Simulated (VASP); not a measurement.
# ZnAg (P4mm) in VASP: single point with r2SCAN

Aim: the single point of ZnAg with r2SCAN.

All numbers are computed with VASP 6.6.1; they aren't measurements. Logs are shortened: lines on timing, memory, paths and dates and some standing lists are left out, and cuts for length are marked.

### Step 1. The cell of the first run

The structure is tetragonal, space group P4mm (No. 99). Conventional cell: a = 3.156 Å, b = 3.156 Å, c = 3.156 Å, α = 90.00°, β = 90.00°, γ = 90.00°. Zn (site symmetry 4mm) has 8 Ag at 2.70 to 2.77 Å and 6 Zn at 3.16 Å within 3.6 Å. Ag (site symmetry 4mm) has 8 Zn at 2.70 to 2.77 Å and 6 Ag at 3.16 Å within 3.6 Å.

### Step 2. Single point, r2SCAN (all Ag atoms moved +0.062 Å, as atom 2 along Cartesian [0 0 1])

POSCAR

```
ZnAg
1.0
    3.1560000000      0.0000000000      0.0000000000
    0.0000000000      3.1560000000      0.0000000000
    0.0000000000      0.0000000000      3.1560000000
Zn Ag
1 1
Direct
    0.5000000000      0.5000000000      0.5000000000
    0.0000000000      0.0000000000      0.0198035488
```

INCAR.step1

```
SYSTEM = ZnAg
  PREC = Accurate
  ENCUT = 520
  ISMEAR = 0
  SIGMA = 0.15
  LREAL = .FALSE.
  LASPH = .TRUE.
  NELM = 80
  NBANDS = 18
  GGA = PE
  ALGO = Normal
  EDIFF = 1E-4
  LWAVE = .TRUE.
  LCHARG = .FALSE.
```

INCAR.step2

```
SYSTEM = ZnAg
  PREC = Accurate
  ENCUT = 520
  EDIFF = 1E-6
  ISMEAR = 0
  SIGMA = 0.15
  LREAL = .FALSE.
  LASPH = .TRUE.
  NELM = 80
  ALGO = Normal
  ISIF = 2
  LWAVE = .FALSE.
  LCHARG = .FALSE.
  METAGGA = R2SCAN
  LMIXTAU = .TRUE.
  NBANDS = 18
  ISTART = 1
```

KPOINTS

```
regular mesh
0
G
  16 16 16
  0 0 0
```

Potentials or basis: VASP PAW PBE potentials, release 64 (Zn, Ag).

Started as:

```sh
$ cat potpaw_PBE.64/Zn/POTCAR potpaw_PBE.64/Ag/POTCAR > POTCAR
$ cp INCAR.step1 INCAR
$ mpirun -np 1 vasp_std > vasp.out
$ cp INCAR.step2 INCAR
$ mpirun -np 1 vasp_std > vasp.out
```

OUTCAR:

```text
SYSTEM = ZnAg
   PREC = Accurate
   ENCUT = 520
   EDIFF = 1E-6
   ISMEAR = 0
   LREAL = .FALSE.
   LASPH = .TRUE.
   NELM = 80
   ISIF = 2
   METAGGA = R2SCAN
   ISTART = 1

 ion  position               nearest neighbor table
   1  0.500  0.500  0.500-   2 2.70   2 2.70   2 2.70   2 2.70   2 2.77   2 2.77   2 2.77   2 2.77

   2  0.000  0.000  0.020-   1 2.70   1 2.70   1 2.70   1 2.70   1 2.77   1 2.77   1 2.77   1 2.77

  LATTYP: Found a simple cubic cell.
 ALAT       =     3.1560000000

  Lattice vectors:

 A1 = (   3.1560000000,   0.0000000000,   0.0000000000)
 A2 = (   0.0000000000,   3.1560000000,   0.0000000000)
 A3 = (   0.0000000000,   0.0000000000,   3.1560000000)

Analysis of symmetry for initial positions (statically):
=====================================================================
 Subroutine PRICEL returns:
 Original cell was already a primitive cell.

 Routine SETGRP: Setting up the symmetry group for a
 simple cubic supercell.

 Subroutine GETGRP returns: Found  8 space group operations
 (whereof  8 operations were pure point group operations)
 out of a pool of 48 trial point group operations.

The static configuration has the point symmetry C_4v.

Analysis of symmetry for dynamics (positions and initial velocities):
=====================================================================
 Subroutine PRICEL returns:
 Original cell was already a primitive cell.

 Routine SETGRP: Setting up the symmetry group for a
 simple cubic supercell.

 Subroutine GETGRP returns: Found  8 space group operations
 (whereof  8 operations were pure point group operations)
 out of a pool of 48 trial point group operations.

The dynamic configuration has the point symmetry C_4v.

 Subroutine INISYM returns: Found  8 space group operations
 (whereof  8 operations are pure point group operations),
 and found     1 'primitive' translations

----------------------------------------------------------------------------------------

                                     Primitive cell

  volume of cell :      31.4348

  direct lattice vectors                    reciprocal lattice vectors
     3.156000000  0.000000000  0.000000000     0.316856781  0.000000000  0.000000000
     0.000000000  3.156000000  0.000000000     0.000000000  0.316856781  0.000000000
     0.000000000  0.000000000  3.156000000     0.000000000  0.000000000  0.316856781

  length of vectors
     3.156000000  3.156000000  3.156000000     0.316856781  0.316856781  0.316856781

  position of ions in fractional coordinates (direct lattice)
     0.500000000  0.500000000  0.500000000
     0.000000000  0.000000000  0.019803549

  ion indices of the primitive-cell ions
   primitive index   ion index
                 1           1
                 2           2

----------------------------------------------------------------------------------------

 KPOINTS: regular mesh

Automatic generation of k-mesh.
 Grid dimensions read from file:
 generate k-points for:   16   16   16

 Generating k-lattice:

  Cartesian coordinates                     Fractional coordinates (reciprocal lattice)
     0.019803549  0.000000000  0.000000000     0.062500000  0.000000000  0.000000000
     0.000000000  0.019803549  0.000000000     0.000000000  0.062500000  0.000000000
     0.000000000  0.000000000  0.019803549     0.000000000  0.000000000  0.062500000

  Length of vectors
     0.019803549  0.019803549  0.019803549

  Shift w.r.t. Gamma in fractional coordinates (k-lattice)
     0.000000000  0.000000000  0.000000000

 Subroutine IBZKPT returns following result:
 ===========================================

 Found    405 irreducible k-points:

 Following reciprocal coordinates:
            Coordinates               Weight
  0.000000  0.000000  0.000000      1.000000
  0.062500  0.000000  0.000000      4.000000
  0.000000  0.000000  0.062500      2.000000
  0.125000  0.000000  0.000000      4.000000
  0.000000  0.000000  0.125000      2.000000
  0.187500  0.000000  0.000000      4.000000
[... 16 lines left out ...]
  0.187500  0.062500  0.000000      8.000000
  0.000000  0.187500  0.062500      8.000000
 [... further k-points ...]
   k-points           NKPTS =    405   k-points in BZ     NKDIM =    405   number of bands    NBANDS=     18
   number of dos      NEDOS =    301   number of ions     NIONS =      2
   total plane-waves  NPLWV =  13824
   dimension x,y,z NGX =    24 NGY =   24 NGZ =   24
   dimension x,y,z NGXF=    48 NGYF=   48 NGZF=   48
   ions per type =               1   1
   NGX,Y,Z   is equivalent  to a cutoff of  12.64, 12.64, 12.64 a.u.
   NGXF,Y,Z  is equivalent  to a cutoff of  25.28, 25.28, 25.28 a.u.
 SYSTEM =  ZnAg
   PREC   = accura    normal or accurate (medium, high low for compatibility)
   ISTART =      1    job   : 0-new  1-cont  2-samecut
   ICHARG =      0    charge: 1-file 2-atom 10-const
   ISPIN  =      1    spin polarized calculation?
   LNONCOLLINEAR =      F non collinear calculations
   LSORBIT =      F    spin-orbit coupling
   LASPH  =      T    aspherical Exc in radial PAW
   ENCUT  =  520.0 eV  38.22 Ry    6.18 a.u.   5.87  5.87  5.87*2*pi/ulx,y,z
   NELM   =     80;   NELMIN=  2; NELMDL=  0     # of ELM steps
   EDIFF  = 0.1E-05   stopping-criterion for ELM
   LREAL  =      F    real-space projection
[... 7 lines left out ...]
   TEBEG  =    0.0;   TEEND  =   0.0 temperature during run
   PSTRESS=    0.0 pullay stress
   NELECT =      23.0000    total number of electrons
   NUPDOWN=      -1.0000    fix difference up-down
   EMIN   =  10.00;   EMAX   =-10.00  energy-range for DOS
   EFERMI =   0.00;   METHOD = LEGACY
   ISMEAR =     0;   SIGMA  =   0.15  broadening in eV -4-tet -1-fermi 0-gaus
   EFERMI_NEDOS =   21; number of points for ismear=-14 and -15
   IALGO  =     38    algorithm
   IMIX   =      4    mixing-type and parameters
     AMIX     =   0.40;   BMIX     =  1.00
     AMIX_MAG =   1.60;   BMIX_MAG =  1.00
  volume/ion in A,a.u.               =      15.72       106.07
  Fermi-wavevector in a.u.,A,eV,Ry     =   1.475187  2.787699 29.608687  2.176177
  Thomas-Fermi vector in A             =   2.589867
   LORBIT       =      0    0 simple, 1 ext, 2 COOP (PROOUT), +10 PAW based schemes
   METAGGA = R2SCAN    functional components
   LHFCALC =     F    Hartree Fock is set to
   AEXX    =    0.0000 exact exchange contribution
   IVDW    =     0    specifies the selected vdW correction
   LEPSILON=     F    determine dielectric tensor
   LRPA    =     F    only Hartree local field effects (RPA)
 non-spin polarized calculation
 Gauss-broadening in eV      SIGMA  =   0.15
  energy-cutoff  :      520.00
  volume of cell :       31.43
 maximum number of plane-waves:       876
 NGX is ok and might be reduce to    24
   NGX = 11   NGY = 11   NGZ = 11

 number of electron      23.0000018 magnetization

 Free energy of the ion-electron system (eV)
  ---------------------------------------------------
  ext. energy  EPLUGINS =         0.00000000
  ---------------------------------------------------
  free energy    TOTEN  =       -30.31408454 eV

  energy without entropy =      -30.30734338  energy(sigma->0) =      -30.31071396

 E-fermi :   6.2597     XC(G=0): -13.0690

 val. band max:        6.2499861408   @ k =   0.3750   0.3125   0.5000
 cond. band min:       6.2688258746   @ k =   0.4375   0.2500   0.5000
 fundamental gap:      0.0188397338
 Fermi energy:         6.2597234396

 k-point     1 :       0.0000    0.0000    0.0000
  band No.  band energies     occupation
      1      -3.5461      2.00000
      2      -2.0321      2.00000
      3      -2.0263      2.00000
      4      -1.4156      2.00000
      5      -1.4115      2.00000
      6      -1.4115      2.00000
[... 10 lines left out ...]
     17      17.5912      0.00000
     18      26.4017      0.00000

 k-point     2 :       0.0625    0.0000    0.0000
  band No.  band energies     occupation
      1      -3.4788      2.00000
      2      -2.0170      2.00000
      3      -2.0113      2.00000
      4      -1.4169      2.00000
      5      -1.4127      2.00000
      6      -1.4066      2.00000
[... 10 lines left out ...]
     17      18.1926      0.00000
     18      26.0534      0.00000

 k-point     3 :       0.0000    0.0000    0.0625
  band No.  band energies     occupation
      1      -3.4789      2.00000
      2      -2.0197      2.00000
      3      -2.0085      2.00000
      4      -1.4128      2.00000
      5      -1.4128      2.00000
      6      -1.4107      2.00000
[... 10 lines left out ...]
     17      18.1679      0.00000
     18      26.0597      0.00000

 k-point     4 :       0.1250    0.0000    0.0000
  band No.  band energies     occupation
      1      -3.2790      2.00000
      2      -1.9805      2.00000
      3      -1.9607      2.00000
      4      -1.4204      2.00000
      5      -1.4161      2.00000
      6      -1.3927      2.00000
[... 10 lines left out ...]
     17      19.7801      0.00000
     18      25.2895      0.00000

 k-point     5 :       0.0000    0.0000    0.1250
  band No.  band energies     occupation
      1      -3.2794      2.00000
      2      -1.9838      2.00000
      3      -1.9571      2.00000
      4      -1.4162      2.00000
      5      -1.4162      2.00000
      6      -1.3964      2.00000
[... 10 lines left out ...]
     17      19.7583      0.00000
     18      25.2936      0.00000

 k-point     6 :       0.1875    0.0000    0.0000
  band No.  band energies     occupation
      1      -2.9553      2.00000
      2      -1.9257      2.00000
      3      -1.8805      2.00000
      4      -1.4251      2.00000
      5      -1.4209      2.00000
      6      -1.3718      2.00000
[... 10 lines left out ...]
     17      21.7607      0.00000
     18      24.4490      0.00000

 k-point     7 :       0.0000    0.0000    0.1875
  band No.  band energies     occupation
      1      -2.9563      2.00000
      2      -1.9284      2.00000
      3      -1.8772      2.00000
      4      -1.4210      2.00000
      5      -1.4210      2.00000
      6      -1.3748      2.00000
[... 10 lines left out ...]
     17      21.7385      0.00000
     18      24.4522      0.00000

 k-point     8 :       0.2500    0.0000    0.0000
  band No.  band energies     occupation
      1      -2.5291      2.00000
      2      -1.8584      2.00000
      3      -1.7734      2.00000
      4      -1.4299      2.00000
      5      -1.4259      2.00000
      6      -1.3467      2.00000
[... 10 lines left out ...]
     17      23.2261      0.00000
     18      23.2263      0.00000
[... 229 lines left out ...]
     17      18.2088      0.00000
     18      25.5134      0.00000

 k-point    20 :       0.1250    0.0625    0.0000
  band No.  band energies     occupation
      1      -3.2143      2.00000
      2      -1.9654      2.00000
      3      -1.9476      2.00000
      4      -1.4303      2.00000
      5      -1.4212      2.00000
      6      -1.3788      2.00000
[... 10 lines left out ...]
     17      19.8102      0.00000
     18      24.4179      0.00000

 k-point    21 :       0.0000    0.1250    0.0625
  band No.  band energies     occupation
      1      -3.2144      2.00000
      2      -1.9671      2.00000
      3      -1.9460      2.00000
      4      -1.4335      2.00000
      5      -1.4169      2.00000
      6      -1.3797      2.00000
[... 10 lines left out ...]
     17      19.8095      0.00000
     18      24.4269      0.00000

 k-point    22 :       0.0625    0.0000    0.1250
  band No.  band energies     occupation
      1      -3.2147      2.00000
      2      -1.9695      2.00000
      3      -1.9435      2.00000
      4      -1.4320      2.00000
      5      -1.4170      2.00000
      6      -1.3808      2.00000
[... 10 lines left out ...]
     17      19.7872      0.00000
     18      24.4248      0.00000

 k-point    23 :       0.1875    0.0625    0.0000
  band No.  band energies     occupation
      1      -2.8952      2.00000
      2      -1.9129      2.00000
      3      -1.8680      2.00000
      4      -1.4375      2.00000
      5      -1.4240      2.00000
      6      -1.3600      2.00000
[... 10 lines left out ...]
     17      21.7985      0.00000
     18      23.1694      0.00000

 k-point    24 :       0.0000    0.1875    0.0625
  band No.  band energies     occupation
      1      -2.8953      2.00000
      2      -1.9139      2.00000
      3      -1.8671      2.00000
      4      -1.4411      2.00000
      5      -1.4199      2.00000
      6      -1.3604      2.00000
[... 10 lines left out ...]
     17      21.7953      0.00000
     18      23.1880      0.00000

 [... further k-points ...]

------------------------ aborting loop because EDIFF is reached ----------------------------------------

  FORCE on cell =-STRESS in cart. coord.  units (eV):
  Direction    XX          YY          ZZ          XY          YZ          ZX
  --------------------------------------------------------------------------------------
  -------------------------------------------------------------------------------------
  Total       -0.2165835     -0.2165835     -0.2441503      0.0000000     -0.0000000     -0.0000000
  in kB      -11.0388781    -11.0388781    -12.4439103      0.0000000     -0.0000000     -0.0000000
  external PRESSURE =     -11.5072222 kB  Pullay stress =       0.0000000 kB

 VOLUME and BASIS-vectors are now :
 -----------------------------------------------------------------------------
  energy-cutoff  :      520.00
  volume of cell :       31.43
      direct lattice vectors                 reciprocal lattice vectors
     3.156000000  0.000000000  0.000000000     0.316856781  0.000000000  0.000000000
     0.000000000  3.156000000  0.000000000     0.000000000  0.316856781  0.000000000
     0.000000000  0.000000000  3.156000000     0.000000000  0.000000000  0.316856781

 POSITION                                       TOTAL-FORCE (eV/Angst)
 -----------------------------------------------------------------------------------
      1.57800      1.57800      1.57800         0.000000      0.000000      0.214026
      0.00000      0.00000      0.06250         0.000000      0.000000     -0.214026
 -----------------------------------------------------------------------------------
    total drift:                                0.000000      0.000000     -0.000461

  FREE ENERGIE OF THE ION-ELECTRON SYSTEM (eV)
  ---------------------------------------------------
  free  energy   TOTEN  =       -30.3140845392 eV

  energy  without entropy=      -30.3073433830  energy(sigma->0) =      -30.31071396
```

It took 4.9 min on 1 thread of Intel Xeon Platinum 8259CL at 2.50GHz (Skylake/Cascade Lake), shared host; peak memory 0.34 GiB.

What came out:

```yaml
Free_energy: -30.3141 eV
Pressure: -1.2 GPa
Largest_force: 0.214 eV/Å
Band_gap_on_the_k_mesh: zero (an odd number of electrons rules out a gap without spin polarisation)
```

Forces on the atoms (eV/Å):
```
Zn   0.000  0.000  0.214
Ag   0.000  0.000 -0.214
```

Caveat: the cell differs from its parent crystal (all Ag atoms moved +0.062 Å, as atom 2 along Cartesian [0 0 1]); the PAW data sets were made with another functional, which shifts forces and pressure a little.
